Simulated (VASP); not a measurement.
Set up this calculation in VASP 6.6.1, as the native input.

* Task: relaxation of cell and atoms
* Functional: PBEsol
* Potentials or basis: VASP PAW PBE potentials, release 64 (Gd, Mg)
* Cutoff: 600 eV
* k mesh: 9 × 9 × 9
* Occupations: fermi-dirac, width 0.05 eV
* Spin: collinear spin, ferromagnetic start
* Starting moments: [7.0, 0.0] μB
* Dipole correction: no
* Further INCAR settings: ALGO = Normal; EDIFF = 1e-06; IBRION = 2; EDIFFG = -0.005; NSW = 100; ISIF = 3

The structure of GdMg lies in POSCAR:

```
GdMg
1.0
    3.8240000000      0.0000000000      0.0000000000
    0.0000000000      3.8240000000      0.0000000000
    0.0000000000      0.0000000000      3.8240000000
Gd Mg
1 1
Direct
    0.0000000000      0.0000000000      0.0000000000
    0.5000000000      0.5000000000      0.5000000000
```

One way to write it, as run:

INCAR

```
  ALGO = Normal
  EDIFF = 1E-6
  EDIFFG = -0.005
  ENCUT = 600
  GGA = PS
  IBRION = 2
  ISIF = 3
  ISMEAR = -1
  ISPIN = 2
  LASPH = True
  LCHARG = False
  LMAXMIX = 6
  LORBIT = 11
  LREAL = False
  LWAVE = False
  MAGMOM = 7 0
  NELM = 150
  NSW = 100
  PREC = Accurate
  SIGMA = 0.05
```

KPOINTS

```
k-points
0
Gamma
  9 9 9
```

Potentials or basis: VASP PAW PBE potentials, release 64 (Gd, Mg).

The run is started by

```console
$ cat potpaw_PBE.64/Gd/POTCAR potpaw_PBE.64/Mg/POTCAR > POTCAR
$ mpirun -np 1 vasp_std > vasp.out
```

Results of the run:

```
Relaxed volume                                        : 27.00 Å³/atom
Relaxed cell                                          : a = 3.780 Å, b = 3.780 Å, c = 3.780 Å, α = 90.00°, β = 90.00°, γ = 90.00°
Space group after relaxing (to 0.05 Å)                : Pm-3m (No. 221)
Energy gained by relaxing                             : 3.9 meV/atom
Ionic steps                                           : 17
Pressure after relaxing                               : 0.0 GPa
Net moment                                            : 7.58 μB per cell
Site moments                                          : Gd +6.95; Mg +0.00 μB
Valence electrons inside the program's atomic spheres : Gd 15.18; Mg 0.39
```

Caveat: the PAW data sets were made with another functional, which shifts forces and pressure a little; without U or exact exchange the f levels are misplaced, which can shift volumes.

It took 19 min on 1 thread of Intel(R) Xeon(R) Platinum 8259CL CPU @ 2.50GHz (Skylake/Cascade Lake), on a shared host, peak memory 0.28 GiB.
